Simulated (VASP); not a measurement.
# ZnSe (P1) in VASP: single point with PBEsol

Aim: the single point of ZnSe with PBEsol.

Everything below comes from runs of VASP 6.6.1. Logs are shortened: lines on timing, memory, paths and dates and some standing lists are left out, and cuts for length are marked.

**1. The cell of the first run**

The typed cell holds 16 atoms: a = 8.011 Å, b = 8.011 Å, c = 8.011 Å, α = 60.00°, β = 60.00°, γ = 60.00°.

**2. Single point, PBEsol**

Contents of INCAR:

```
ALGO     = Normal         # electronic algorithm
EDIFF    = 1E-6           # SCF threshold, eV
ENCUT    = 520            # plane-wave cutoff, eV
GGA      = PS             # functional
ISIF     = 2              # what is computed and relaxed
ISMEAR   = -1             # smearing method
LASPH    = T              # aspherical terms in the spheres
LCHARG   = F              # write CHGCAR
LREAL    = Auto         
LWAVE    = F              # write WAVECAR
NBANDS   = 86             # bands
NELM     = 80             # most SCF steps
PREC     = Accurate       # precision mode
SIGMA    = 0.146          # smearing width, eV
```

Contents of KPOINTS:

```
k-points
0
Gamma
  2 2 2
```

Contents of POSCAR:

```
ZnSe
1.0
    0.0000000000      5.6648493576      5.6648493576
    5.6648493576      0.0000000000      5.6648493576
    5.6648493576      5.6648493576      0.0000000000
Zn Se
8 8
Direct
    0.0132275362      0.0128559465      0.0064522457
   -0.0104834209      0.0068411351      0.5082751223
   -0.0078620802      0.5037204557     -0.0057435773
   -0.0284618336      0.4798962564      0.5059829166
    0.5108570974      0.0114943039     -0.0053619255
    0.4732646591      0.0330074091      0.4640596482
    0.4860189259      0.4817598541     -0.0057674967
    0.5027131915      0.5000749925      0.5109868449
    0.1196377798      0.1071606607      0.1203800767
    0.1170501558      0.1287403166      0.6351912068
    0.1498102503      0.6358805456      0.1243396700
    0.1215641329      0.6235623010      0.6220512281
    0.6344953366      0.1273535189      0.1335215559
    0.6108711426      0.1232129852      0.6440035330
    0.6064671420      0.6349395673      0.1296346917
    0.6432583234      0.6428964426      0.5957887469
```

Potentials or basis: VASP PAW PBE potentials, release 64 (Zn, Se).

The run is started by

```sh
$ cat potpaw_PBE.64/Zn/POTCAR potpaw_PBE.64/Se/POTCAR > POTCAR
$ mpirun -np 1 vasp_std > vasp.out
```

OUTCAR:

```text
EDIFF = 1E-6
   ENCUT = 520
   GGA = PS
   ISIF = 2
   ISMEAR = -1
   LASPH = T
   LREAL = Auto
   NELM = 80
   PREC = Accurate

 ion  position               nearest neighbor table
   1  0.013  0.013  0.006-   9 2.06  10 2.44  11 2.47  13 2.48
   2  0.990  0.007  0.508-  10 2.46  14 2.48  12 2.51   9 2.55
   3  0.992  0.504  0.994-  12 2.43  15 2.52   9 2.60  11 2.75
   4  0.972  0.480  0.506-  16 2.18  10 2.32  11 2.56  12 2.68
   5  0.511  0.011  0.995-  14 2.30  15 2.47  13 2.48   9 2.58
   6  0.473  0.033  0.464-  13 2.19  10 2.36  16 2.57  14 2.69
[... 8 lines left out ...]
  15  0.606  0.635  0.130-   5 2.47   8 2.50   3 2.52   7 2.68
  16  0.643  0.643  0.596-   4 2.18   8 2.42   6 2.57   7 2.63

  LATTYP: Found a face centered cubic cell.
 ALAT       =    11.3296987152

  Lattice vectors:

 A1 = (   0.0000000000,   5.6648493576,   5.6648493576)
 A2 = (   5.6648493576,   0.0000000000,   5.6648493576)
 A3 = (   5.6648493576,   5.6648493576,   0.0000000000)

Analysis of symmetry for initial positions (statically):
=====================================================================
 Subroutine PRICEL returns:
 Original cell was already a primitive cell.

 Routine SETGRP: Setting up the symmetry group for a
 face centered cubic supercell.

 Subroutine GETGRP returns: Found  1 space group operations
 (whereof  1 operations were pure point group operations)
 out of a pool of 48 trial point group operations.

The static configuration has the point symmetry C_1 .

Analysis of symmetry for dynamics (positions and initial velocities):
=====================================================================
 Subroutine PRICEL returns:
 Original cell was already a primitive cell.

 Routine SETGRP: Setting up the symmetry group for a
 face centered cubic supercell.

 Subroutine GETGRP returns: Found  1 space group operations
 (whereof  1 operations were pure point group operations)
 out of a pool of 48 trial point group operations.

The dynamic configuration has the point symmetry C_1 .

 Subroutine INISYM returns: Found  1 space group operations
 (whereof  1 operations are pure point group operations),
 and found     1 'primitive' translations

----------------------------------------------------------------------------------------

                                     Primitive cell

  volume of cell :     363.5759

  direct lattice vectors                    reciprocal lattice vectors
     0.000000000  5.664849358  5.664849358    -0.088263600  0.088263600  0.088263600
     5.664849358  0.000000000  5.664849358     0.088263600 -0.088263600  0.088263600
     5.664849358  5.664849358  0.000000000     0.088263600  0.088263600 -0.088263600

  length of vectors
     8.011306790  8.011306790  8.011306790     0.152877040  0.152877040  0.152877040

  position of ions in fractional coordinates (direct lattice)
     0.013227536  0.012855946  0.006452246
     0.989516579  0.006841135  0.508275122
     0.992137920  0.503720456  0.994256423
     0.971538166  0.479896256  0.505982917
     0.510857097  0.011494304  0.994638075
     0.473264659  0.033007409  0.464059648
[... 8 lines left out ...]
     0.606467142  0.634939567  0.129634692
     0.643258323  0.642896443  0.595788747

  ion indices of the primitive-cell ions
   primitive index   ion index
                 1           1
                 2           2
                 3           3
                 4           4
                 5           5
                 6           6
[... 8 lines left out ...]
                15          15
                16          16

----------------------------------------------------------------------------------------

 KPOINTS: k-points

Automatic generation of k-mesh.
 Grid dimensions read from file:
 generate k-points for:    2    2    2

 Generating k-lattice:

  Cartesian coordinates                     Fractional coordinates (reciprocal lattice)
    -0.044131800  0.044131800  0.044131800     0.500000000  0.000000000  0.000000000
     0.044131800 -0.044131800  0.044131800     0.000000000  0.500000000  0.000000000
     0.044131800  0.044131800 -0.044131800     0.000000000  0.000000000  0.500000000

  Length of vectors
     0.076438520  0.076438520  0.076438520

  Shift w.r.t. Gamma in fractional coordinates (k-lattice)
     0.000000000  0.000000000  0.000000000

 Subroutine IBZKPT returns following result:
 ===========================================

 Found      8 irreducible k-points:

 Following reciprocal coordinates:
            Coordinates               Weight
  0.000000  0.000000  0.000000      1.000000
  0.500000  0.000000  0.000000      1.000000
  0.000000  0.500000  0.000000      1.000000
  0.000000  0.000000  0.500000      1.000000
  0.500000  0.500000  0.500000      1.000000
  0.500000  0.500000  0.000000      1.000000
  0.000000  0.500000  0.500000      1.000000
  0.500000  0.000000  0.500000      1.000000
   k-points           NKPTS =      8   k-points in BZ     NKDIM =      8   number of bands    NBANDS=     86
   number of dos      NEDOS =    301   number of ions     NIONS =     16
   total plane-waves  NPLWV = 216000
   dimension x,y,z NGX =    60 NGY =   60 NGZ =   60
   dimension x,y,z NGXF=   120 NGYF=  120 NGZF=  120
   ions per type =               8   8
   NGX,Y,Z   is equivalent  to a cutoff of  12.45, 12.45, 12.45 a.u.
   NGXF,Y,Z  is equivalent  to a cutoff of  24.90, 24.90, 24.90 a.u.
 SYSTEM =  unknown system
   PREC   = accura    normal or accurate (medium, high low for compatibility)
   ISTART =      0    job   : 0-new  1-cont  2-samecut
   ICHARG =      2    charge: 1-file 2-atom 10-const
   ISPIN  =      1    spin polarized calculation?
   LNONCOLLINEAR =      F non collinear calculations
   LSORBIT =      F    spin-orbit coupling
   LASPH  =      T    aspherical Exc in radial PAW
   ENCUT  =  520.0 eV  38.22 Ry    6.18 a.u.  14.90 14.90 14.90*2*pi/ulx,y,z
   NELM   =     80;   NELMIN=  2; NELMDL= -5     # of ELM steps
   EDIFF  = 0.1E-05   stopping-criterion for ELM
   LREAL  =      T    real-space projection
   EDIFFG = 0.1E-04   stopping-criterion for IOM
   NSW    =      0    number of steps for IOM
   IBRION =     -1    ionic relax: 0-MD 1-quasi-New 2-CG
   NFREE  =      0    steps in history (QN), initial steepest desc. (CG)
   ISIF   =      2    stress and relaxation
   ISYM   =      2    0-nonsym 1-usesym 2-fastsym
   POTIM  = 0.5000    time-step for ionic-motion
   TEBEG  =    0.0;   TEEND  =   0.0 temperature during run
   PSTRESS=    0.0 pullay stress
   NELECT =     144.0000    total number of electrons
   NUPDOWN=      -1.0000    fix difference up-down
   EMIN   =  10.00;   EMAX   =-10.00  energy-range for DOS
   EFERMI =   0.00;   METHOD = LEGACY
   ISMEAR =    -1;   SIGMA  =   0.15  broadening in eV -4-tet -1-fermi 0-gaus
   EFERMI_NEDOS =   21; number of points for ismear=-14 and -15
   IALGO  =     38    algorithm
   IMIX   =      4    mixing-type and parameters
     AMIX     =   0.40;   BMIX     =  1.00
     AMIX_MAG =   1.60;   BMIX_MAG =  1.00
  volume/ion in A,a.u.               =      22.72       153.35
  Fermi-wavevector in a.u.,A,eV,Ry     =   1.202257  2.271936 19.666157  1.445422
  Thomas-Fermi vector in A             =   2.338043
   LORBIT       =      0    0 simple, 1 ext, 2 COOP (PROOUT), +10 PAW based schemes
   GGA     = PS    functional components
   LHFCALC =     F    Hartree Fock is set to
   AEXX    =    0.0000 exact exchange contribution
   IVDW    =     0    specifies the selected vdW correction
   LEPSILON=     F    determine dielectric tensor
   LRPA    =     F    only Hartree local field effects (RPA)
 non-spin polarized calculation
  energy-cutoff  :      520.00
  volume of cell :      363.58
 maximum number of plane-waves:      9841
 NGX is ok and might be reduce to    60
   NGX = 29   NGY = 29   NGZ = 29

 number of electron     143.9999989 magnetization

 Free energy of the ion-electron system (eV)
  ---------------------------------------------------
  ext. energy  EPLUGINS =         0.00000000
  ---------------------------------------------------
  free energy    TOTEN  =       -51.20605622 eV

  energy without entropy =      -51.18330342  energy(sigma->0) =      -51.19467982

 E-fermi :   2.2477     XC(G=0):  -9.5202

 val. band max:        1.6898873386   @ k =   0.0000   0.0000   0.0000
 cond. band min:       2.6373796719   @ k =   0.0000   0.0000   0.0000
 fundamental gap:      0.9474923333
 Fermi energy:         2.2476610861

 k-point     1 :       0.0000    0.0000    0.0000
  band No.  band energies     occupation
      1     -12.1125      2.00000
      2     -11.5270      2.00000
      3     -11.2749      2.00000
      4     -11.1870      2.00000
      5     -10.8627      2.00000
      6     -10.7270      2.00000
[... 76 lines left out ...]
     83       5.0785      0.00000
     84       7.0188      0.00000

 k-point     2 :       0.5000    0.0000    0.0000
  band No.  band energies     occupation
      1     -11.8632      2.00000
      2     -11.7433      2.00000
      3     -11.2929      2.00000
      4     -11.1770      2.00000
      5     -10.8476      2.00000
      6     -10.7935      2.00000
[... 511 lines left out ...]
     83       6.9093      0.00000
     84       7.1972      0.00000

 k-point     8 :       0.5000    0.0000    0.5000
  band No.  band energies     occupation
      1     -11.8990      2.00000
      2     -11.5301      2.00000
      3     -11.4344      2.00000
      4     -11.2290      2.00000
      5     -10.8812      2.00000
      6     -10.7086      2.00000
[... 76 lines left out ...]
     83       6.9176      0.00000
     84       7.0758      0.00000
 [bands above 84 left out]

------------------------ aborting loop because EDIFF is reached ----------------------------------------

  FORCE on cell =-STRESS in cart. coord.  units (eV):
  Direction    XX          YY          ZZ          XY          YZ          ZX
  --------------------------------------------------------------------------------------
  -------------------------------------------------------------------------------------
  Total        5.7084538      4.8568095      3.3160745      0.4249102      2.2372256     -1.3560799
  in kB       25.1555595     21.4026013     14.6130131      1.8724606      9.8588276     -5.9758649
  external PRESSURE =      20.3903913 kB  Pullay stress =       0.0000000 kB

 VOLUME and BASIS-vectors are now :
 -----------------------------------------------------------------------------
  energy-cutoff  :      520.00
  volume of cell :      363.58
      direct lattice vectors                 reciprocal lattice vectors
     0.000000000  5.664849358  5.664849358    -0.088263600  0.088263600  0.088263600
     5.664849358  0.000000000  5.664849358     0.088263600 -0.088263600  0.088263600
     5.664849358  5.664849358  0.000000000     0.088263600  0.088263600 -0.088263600

 POSITION                                       TOTAL-FORCE (eV/Angst)
 -----------------------------------------------------------------------------------
      0.10938      0.11148      0.14776        -2.574623     -2.255702     -2.515010
      2.91806      8.48476      5.64422        -0.421656     -0.072787     -0.437029
      8.48581     11.25262      8.47381         0.313802      0.065517     -0.023564
      5.58486      8.36993      8.22216        -0.770692      0.970527      2.143450
      5.69959      8.52840      2.95904         0.234268      0.457133     -0.952907
      2.81581      5.30980      2.86796         1.145814      1.822909     -0.930756
[... 8 lines left out ...]
      4.33120      4.16991      7.03238        -0.489261      0.460682      0.218303
      7.01697      7.01902      7.28587         1.918535     -1.142225     -1.603790
 -----------------------------------------------------------------------------------
    total drift:                               -0.005995      0.001450      0.000412

  FREE ENERGIE OF THE ION-ELECTRON SYSTEM (eV)
  ---------------------------------------------------
  free  energy   TOTEN  =       -51.2060562195 eV

  energy  without entropy=      -51.1833034175  energy(sigma->0) =      -51.19467982
```

Wall time 5 min (1 thread of Intel Xeon Platinum 8488C (Sapphire Rapids), shared host); peak memory 0.55 GiB.

What came out:

```
Free energy            : -51.2061 eV
Pressure               : 2.0 GPa
Largest force          : 5.732 eV/Å
Band gap on the k mesh : 0.95 eV
```

Forces on the atoms (eV/Å):
```
Zn  -2.575 -2.256 -2.515
Zn  -0.422 -0.073 -0.437
Zn   0.314  0.066 -0.024
Zn  -0.771  0.971  2.143
Zn   0.234  0.457 -0.953
Zn   1.146  1.823 -0.931
Zn  -0.260  0.380  1.692
Zn  -0.176 -0.465 -0.132
Se   3.606  3.034  3.264
Se  -0.584 -0.101 -0.548
Se   0.341 -1.292 -1.829
Se   0.107  0.040  0.027
Se  -1.619 -1.066  0.866
Se  -0.771 -0.837  0.760
Se  -0.489  0.461  0.218
Se   1.919 -1.142 -1.604
```

Stress tensor (GPa, compression positive):
```
 2.52  0.19 -0.60
 0.19  2.14  0.99
-0.60  0.99  1.46
```

Caveat: the k points lie up to 0.48 Å⁻¹ apart; the atoms stand as in a frame of molecular dynamics; the PAW data sets were made with another functional, which shifts forces and pressure a little.
